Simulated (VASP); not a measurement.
**A single sheet of CoCl2 in VASP**

Wanted: how a single sheet of CoCl2 relaxes, and what it costs to take an electron out.

Program: VASP 6.6.1. Level of theory: PBEsol, spin-polarised from a ferromagnetic start; plane waves and PAW (Cl, Co). Results are calculated unless marked as measured.

### Step 1. The structure

The cell holds 3 atoms: 2 Cl and 1 Co. Cell: a = 3.540 Å, b = 3.540 Å, c = 17.649 Å, α = 90.0°, β = 90.0°, γ = 120.0°. It derives from CoCl2. 1 sheet cut from a layered arrangement of the crystal. Vacuum lies along c.

Coordinates:

```xyz
3
Lattice="3.5400 0.0000 0.0000 -1.7700 3.0657 0.0000 0.0000 0.0000 17.6487" Properties=species:S:1:pos:R:3
Cl    0.0000    2.0438   10.1487
Cl    1.7700    1.0219    7.5000
Co    0.0000    0.0000    8.8244
```

### Step 2. Surface relaxation

All atoms relax at the fixed cell.

INCAR reads:

```
SYSTEM = CoCl2
PREC = Normal
ENCUT = 300
EDIFF = 1E-05
NELM = 120
ISMEAR = 0
SIGMA = 0.05
LREAL = .FALSE.
ALGO = Fast
GGA = PS
NBANDS = 19
ISPIN = 2
MAGMOM = 0.6 0.6 2
LMAXMIX = 4
LORBIT = 11
LWAVE = .FALSE.
LCHARG = .FALSE.
KPAR = 2
IBRION = 2
NSW = 40
ISIF = 2
EDIFFG = -0.03
POTIM = 0.4
MAXMIX = 40
IDIPOL = 3
LDIPOL = .TRUE.
DIPOL = 0.5 0.5 0.5
```

POSCAR reads:

```
CoCl2
1.0
    3.5400119550      0.0000000000      0.0000000000
   -1.7700059770      3.0657402820      0.0000000000
    0.0000000000      0.0000000000     17.6487453723
Cl Co
2 1
Direct
    0.3333333330      0.6666666670      0.5750406140
    0.6666666670      0.3333333330      0.4249593860
    0.0000000000      0.0000000000      0.5000000000
```

KPOINTS reads:

```
Automatic mesh
0
Gamma
9 9 1
0 0 0
```

The projector-augmented-wave data sets are Cl and Co (PBE family, release 64).

Started as:

```sh
mpirun -np 2 vasp_std
```

Log:

```text
[banner, memory and clock lines left out]
running    2 mpi-ranks, on    1 nodes
 distrk:  each k-point on    1 cores,    2 groups
 distr:  one band on    1 cores,    1 groups

 POSCAR found type information on POSCAR ClCo
 POSCAR found :  2 types and       3 ions
|                                                                             |
|               ----> ADVICE to this user running VASP <----                  |
|                                                                             |
|     You enforced a specific xc type in the INCAR file but a different       |
|     [... a line on the potential file left out ...]
|     I HOPE YOU KNOW WHAT YOU ARE DOING!                                     |
|                                                                             |

 LDA part: xc-table for (Slater+PW92), standard interpolation
 POSCAR, INCAR and KPOINTS ok, starting setup
 FFT: planning ... GRIDC
 FFT: planning ... GRID_SOFT
 FFT: planning ... GRID
 WAVECAR not read
 entering main loop
       N       E                     dE             d eps       ncg     rms          rms(c)
DAV:   1     0.149679260574E+03    0.14968E+03   -0.63101E+03   912   0.600E+02
DAV:   2     0.805703458854E+01   -0.14162E+03   -0.13551E+03  1119   0.194E+02
DAV:   3    -0.136791207913E+02   -0.21736E+02   -0.21192E+02  1158   0.779E+01
DAV:   4    -0.142340991512E+02   -0.55498E+00   -0.55414E+00  1170   0.159E+01
DAV:   5    -0.142467673977E+02   -0.12668E-01   -0.12666E-01  1340   0.224E+00    0.145E+01
RMM:   6    -0.135126983695E+02    0.73407E+00   -0.15953E+01   912   0.353E+01    0.187E+01
RMM:   7    -0.128271224036E+02    0.68558E+00   -0.33875E+00   912   0.171E+01    0.679E+00
RMM:   8    -0.129046269932E+02   -0.77505E-01   -0.48959E-01   912   0.451E+00    0.371E+00
RMM:   9    -0.130775216710E+02   -0.17289E+00   -0.27649E-01   914   0.263E+00    0.208E+00
RMM:  10    -0.131770431297E+02   -0.99521E-01   -0.70114E-02   912   0.223E+00    0.126E+00
RMM:  11    -0.131847598979E+02   -0.77168E-02   -0.15922E-02   918   0.858E-01    0.976E-01
RMM:  12    -0.131767838479E+02    0.79760E-02   -0.67632E-03   912   0.610E-01    0.560E-01
RMM:  13    -0.131870102117E+02   -0.10226E-01   -0.63212E-03   912   0.630E-01    0.190E-01
RMM:  14    -0.131929860409E+02   -0.59758E-02   -0.16599E-03   912   0.261E-01    0.950E-02
RMM:  15    -0.131961932059E+02   -0.32072E-02   -0.26174E-04   920   0.131E-01    0.667E-02
RMM:  16    -0.131971189634E+02   -0.92576E-03   -0.67481E-05   835   0.620E-02    0.418E-02
RMM:  17    -0.131982526099E+02   -0.11336E-02   -0.23026E-05   690   0.360E-02    0.279E-02
RMM:  18    -0.131990863937E+02   -0.83378E-03   -0.80165E-06   606   0.190E-02    0.960E-03
RMM:  19    -0.131992990571E+02   -0.21266E-03   -0.37394E-06   604   0.141E-02    0.542E-03
RMM:  20    -0.131994875603E+02   -0.18850E-03   -0.24127E-06   592   0.955E-03    0.375E-03
RMM:  21    -0.131996911215E+02   -0.20356E-03   -0.19696E-06   517   0.675E-03    0.243E-03
RMM:  22    -0.131998700523E+02   -0.17893E-03   -0.18463E-06   513   0.669E-03    0.189E-03
RMM:  23    -0.131999120694E+02   -0.42017E-04   -0.43477E-07   447   0.516E-03    0.889E-04
RMM:  24    -0.131999292108E+02   -0.17141E-04   -0.17179E-07   367   0.380E-03    0.673E-04
RMM:  25    -0.131999330199E+02   -0.38091E-05   -0.11603E-07   354   0.364E-03
   1 F= -.13199933E+02 E0= -.13196418E+02  d E =-.131999E+02  mag=     3.0000
 curvature:   0.00 expect dE= 0.000E+00 dE for cont linesearch  0.000E+00
 trial: gam= 0.00000 g(F)=  0.817E-02 g(S)=  0.000E+00 ort = 0.000E+00 (trialstep = 0.100E+01)
 search vector abs. value=  0.817E-02
 bond charge predicted
       N       E                     dE             d eps       ncg     rms          rms(c)
DAV:   1    -0.132046718116E+02   -0.47426E-02   -0.56472E-01  1042   0.366E+00    0.454E-01
RMM:   2    -0.132012955709E+02    0.33762E-02   -0.20966E-02   912   0.107E+00    0.298E-01
RMM:   3    -0.132066908075E+02   -0.53952E-02   -0.48167E-03   921   0.539E-01    0.155E-01
RMM:   4    -0.132065660080E+02    0.12480E-03   -0.10750E-03   975   0.228E-01    0.132E-01
RMM:   5    -0.132066266045E+02   -0.60596E-04   -0.14326E-04   907   0.959E-02    0.726E-02
RMM:   6    -0.132068781713E+02   -0.25157E-03   -0.10103E-04   880   0.578E-02    0.291E-02
RMM:   7    -0.132069718471E+02   -0.93676E-04   -0.52844E-05   789   0.402E-02    0.370E-02
RMM:   8    -0.132069709979E+02    0.84922E-06   -0.11126E-05   604   0.237E-02
   2 F= -.13206971E+02 E0= -.13203383E+02  d E =-.703798E-02  mag=     2.9997
 trial-energy change:   -0.007038  1 .order   -0.007022   -0.008175   -0.005869
 step:   3.5461(harm=  3.5461)  dis= 0.04454  next Energy=   -13.214427 (dE=-0.145E-01)
 bond charge predicted
       N       E                     dE             d eps       ncg     rms          rms(c)
DAV:   1    -0.131993071504E+02    0.76647E-02   -0.36725E+00   912   0.937E+00    0.119E+00
RMM:   2    -0.132106793608E+02   -0.11372E-01   -0.12854E-01   912   0.274E+00    0.383E-01
RMM:   3    -0.132134182302E+02   -0.27389E-02   -0.25697E-02   948   0.115E+00    0.869E-02
RMM:   4    -0.132145201020E+02   -0.11019E-02   -0.53247E-03   993   0.512E-01    0.121E-01
RMM:   5    -0.132145813218E+02   -0.61220E-04   -0.70965E-04   997   0.168E-01    0.879E-02
RMM:   6    -0.132145564060E+02    0.24916E-04   -0.70921E-05   787   0.577E-02    0.656E-02
RMM:   7    -0.132145484517E+02    0.79543E-05   -0.17680E-05   661   0.275E-02
   3 F= -.13214548E+02 E0= -.13210694E+02  d E =-.146154E-01  mag=     2.9993
 curvature:  -1.77 expect dE=-0.866E-06 dE for cont linesearch -0.866E-06
 trial: gam=-0.00767 g(F)=  0.489E-06 g(S)=  0.000E+00 ort = 0.632E-04 (trialstep = 0.151E+01)
 search vector abs. value=  0.129E-09
 reached required accuracy - stopping structural energy minimisation
```

Run time: 41 s. Hardware: 2 MPI ranks of Intel Xeon Platinum 8488C (Sapphire Rapids), shared host; peak memory 0.36 GiB; 79 s of CPU time.

Lines that name or quote the potential files are left out of all logs, and their timing lines are given in words.

From OUTCAR (step 2):

```text
ion  position               nearest neighbor table
   1  0.333  0.667  0.575-   3 2.44   3 2.44   3 2.44
   2  0.667  0.333  0.425-   3 2.44   3 2.44   3 2.44
   3  0.000  0.000  0.500-   1 2.44   2 2.44   1 2.44   2 2.44   2 2.44   1 2.44

  LATTYP: Found a hexagonal cell.
 ALAT       =     3.5400119550
 C/A-ratio  =     4.9855044550

 Subroutine GETGRP returns: Found 12 space group operations
 (whereof 12 operations were pure point group operations)

The static configuration has the point symmetry D_3d.

 Found     12 irreducible k-points:

   k-points           NKPTS =     12   k-points in BZ     NKDIM =     12   number of bands    NBANDS=     19

   dimension x,y,z NGX =    16 NGY =   16 NGZ =   80
   dimension x,y,z NGXF=    32 NGYF=   32 NGZF=  160

   ENCUT  =  300.0 eV  22.05 Ry    4.70 a.u.   5.00  5.00 24.92*2*pi/ulx,y,z

   NELECT =      23.0000    total number of electrons

 k-points in reciprocal lattice and weights: Automatic mesh
   0.00000000  0.00000000  0.00000000       0.012
   0.11111111 -0.00000000  0.00000000       0.074
   0.22222222 -0.00000000  0.00000000       0.074
   0.33333333 -0.00000000  0.00000000       0.074
   0.44444444 -0.00000000  0.00000000       0.074
   0.11111111  0.11111111  0.00000000       0.074
   0.22222222  0.11111111  0.00000000       0.148
   0.33333333  0.11111111  0.00000000       0.148
   0.44444444  0.11111111  0.00000000       0.074
   0.22222222  0.22222222  0.00000000       0.074
   0.33333333  0.22222222  0.00000000       0.148
   0.33333333  0.33333333  0.00000000       0.025

 dipolmoment           0.000000      0.000000     -0.000000 electrons x Angstroem

 average (electrostatic) potential at core
       1 -98.7827       2 -98.7827       3 -91.5824

 E-fermi :  -3.0986

 spin component 1
 k-point     1 :       0.0000    0.0000    0.0000
  band No.  band energies     occupation
    ...
      9      -5.4634      1.00000
     10      -5.3200      1.00000
     11      -5.3200      1.00000
     12      -3.4595      1.00000
     13      -3.4595      1.00000
     14       1.1084      0.00000
     15       2.2091      0.00000
     16       2.9215      0.00000
     17       2.9257      0.00000
     18       3.9086      0.00000
    ...

 k-point     2 :       0.1111   -0.0000    0.0000
  band No.  band energies     occupation
    ...
      9      -5.4185      1.00000
     10      -5.0635      1.00000
     11      -5.0451      1.00000
     12      -3.7651      1.00000
     13      -3.5343      1.00000
     14       1.5520      0.00000
     15       2.6697      0.00000
     16       3.1063      0.00000
     17       3.1430      0.00000
     18       3.9733      0.00000
    ...

 k-point     3 :       0.2222   -0.0000    0.0000
  band No.  band energies     occupation
    ...
      9      -5.4462      1.00000
     10      -5.0034      1.00000
     11      -4.9150      1.00000
     12      -4.1404      1.00000
     13      -3.6377      1.00000
     14       2.4036      0.00000
     15       2.9428      0.00000
     16       3.5239      0.00000
     17       3.8543      0.00000
     18       4.3648      0.00000
    ...

 k-point     4 :       0.3333   -0.0000    0.0000
  band No.  band energies     occupation
    ...
      9      -5.7002      1.00000
     10      -5.0581      1.00000
     11      -5.0304      1.00000
     12      -4.0026      1.00000
     13      -3.6300      1.00000
     14       2.1826      0.00000
     15       3.2400      0.00000
     16       4.2620      0.00000
     17       4.5337      0.00000
     18       5.1775      0.00000
    ...

 k-point     5 :       0.4444   -0.0000    0.0000
  band No.  band energies     occupation
    ...
      9      -5.8771      1.00000
     10      -5.1833      1.00000
     11      -5.1339      1.00000
     12      -3.8081      1.00000
     13      -3.5853      1.00000
     14       1.8299      0.00000
     15       3.2227      0.00000
     16       4.8505      0.00000
     17       5.1800      0.00000
     18       5.9826      0.00000
    ...

 k-point     6 :       0.1111    0.1111    0.0000
  band No.  band energies     occupation
    ...
      9      -5.3925      1.00000
     10      -5.0215      1.00000
     11      -4.8882      1.00000
     12      -4.0165      1.00000
     13      -3.7205      1.00000
     14       2.2270      0.00000
     15       3.1613      0.00000
     16       3.3485      0.00000
     17       3.7420      0.00000
     18       3.9902      0.00000
    ...

  Total       -1.4300466     -1.4300466     -0.1368749     -0.0000000      0.0000000     -0.0000000
  in kB      -11.9620844    -11.9620843     -1.1449343     -0.0000000      0.0000000     -0.0000000
  external PRESSURE =      -8.3563677 kB  Pullay stress =       0.0000000 kB

  energy-cutoff  :      300.00
  volume of cell :      191.54
      direct lattice vectors                 reciprocal lattice vectors
     3.540011955  0.000000000  0.000000000     0.282484922  0.163092746  0.000000000
    -1.770005977  3.065740282  0.000000000     0.000000000  0.326185491  0.000000000
     0.000000000  0.000000000 17.648745372     0.000000000  0.000000000  0.056661251

 POSITION                                       TOTAL-FORCE (eV/Angst)
 -----------------------------------------------------------------------------------
     -0.00000      2.04383     10.10421         0.000000      0.000000     -0.002516
      1.77001      1.02191      7.54454         0.000000      0.000000      0.002516
      0.00000      0.00000      8.82437        -0.000000     -0.000000      0.000000
 -----------------------------------------------------------------------------------
    total drift:                               -0.000000     -0.000000     -0.000000

  FREE ENERGIE OF THE ION-ELECTRON SYSTEM (eV)
  ---------------------------------------------------
  free  energy   TOTEN  =       -13.2145484517 eV

  energy  without entropy=      -13.2068400695  energy(sigma->0) =      -13.21069426

 reached required accuracy - stopping structural energy minimisation

 vacuum level on the upper side and lower side of the slab         2.543         2.543

 total charge
# of ion       s       p       d       tot
------------------------------------------
    1        1.591   3.483   0.000   5.075
    2        1.591   3.483   0.000   5.075
    3        0.308   0.344   7.114   7.765
--------------------------------------------------
tot          3.490   7.311   7.114  17.915

 magnetization (x)
# of ion       s       p       d       tot
------------------------------------------
    1        0.010   0.182   0.000   0.192
    2        0.010   0.182   0.000   0.192
    3        0.009   0.009   2.458   2.476
--------------------------------------------------
tot          0.030   0.372   2.458   2.860

[... 6 further parts left out ...]
```

The magnetic state follows from one typed start and may not be the lowest. LASPH is off, so gradient terms of the non-spherical density inside the spheres are left out; for open d or f shells this can shift gaps and moments. The PAW data sets were made with PBE, which is usual practice but a small mismatch for other functionals. The run keeps the 12 symmetry operations of its start, so it cannot find a distortion of lower symmetry.

The steps of the relaxation:

```csv
step,energy less that of the first step (eV),largest force (eV/Å)
1,0.0000,0.3254
2,-0.0070,0.2337
3,-0.0146,0.0025
```

The atoms that moved most (Å):

```
atom     dx     dy      dz  length
 Cl1  0.000  0.000  -0.045   0.045
 Cl2  0.000  0.000   0.045   0.045
```

The relaxed structure:

```xyz
3
Lattice="3.5400 0.0000 0.0000 -1.7700 3.0657 0.0000 0.0000 0.0000 17.6487" Properties=species:S:1:pos:R:3
Cl    0.0000    2.0438   10.1042
Cl    1.7700    1.0219    7.5445
Co    0.0000    0.0000    8.8244
```

This step gave:

| Quantity | Value |
| --- | --- |
| electronic cycles | 40 |
| electrons | 23 |
| free energy (TOTEN) | -13.21 eV |
| energy at zero smearing | -13.21 eV |
| Fermi energy | -3.099 eV |
| moment of the cell, from the last line of the log | 2.999 μB |
| labelled metallic, from the levels on this mesh | yes |
| dipole moment | 0, 0, 0 e·Å |

Spin moment in the PAW sphere by atom:

```csv
atom,spin moment in the PAW sphere (μB)
Cl1,0.19
Cl2,0.19
Co3,2.48
```

The run ended after 3 ionic steps, 0.015 eV below its first step, once the forces on the free atoms met EDIFFG = -0.03.

Only the dipole across the slab is computed (IDIPOL = 3); zeros along the plane are no results.

(Continued in part 2 of 3.)

[Lines on the potential files, build, host, timing and source positions are cut from VASP's logs without a mark.]

[Logs are printed without paths, hosts, clocks, repeated set-up lines and the standing remarks that a program may print on its own settings, such as how far it seeks lower states.]

[Hosts, paths, dates, database ids (printed as entryN), source tags and the programs' standing remarks are cut or masked in the printed files.]

[In band tables of VASP the shares of atoms and orbitals are scaled to a sum of 1 inside the atoms' spheres.]

[Runs that stopped without an error message from VASP are left out.]
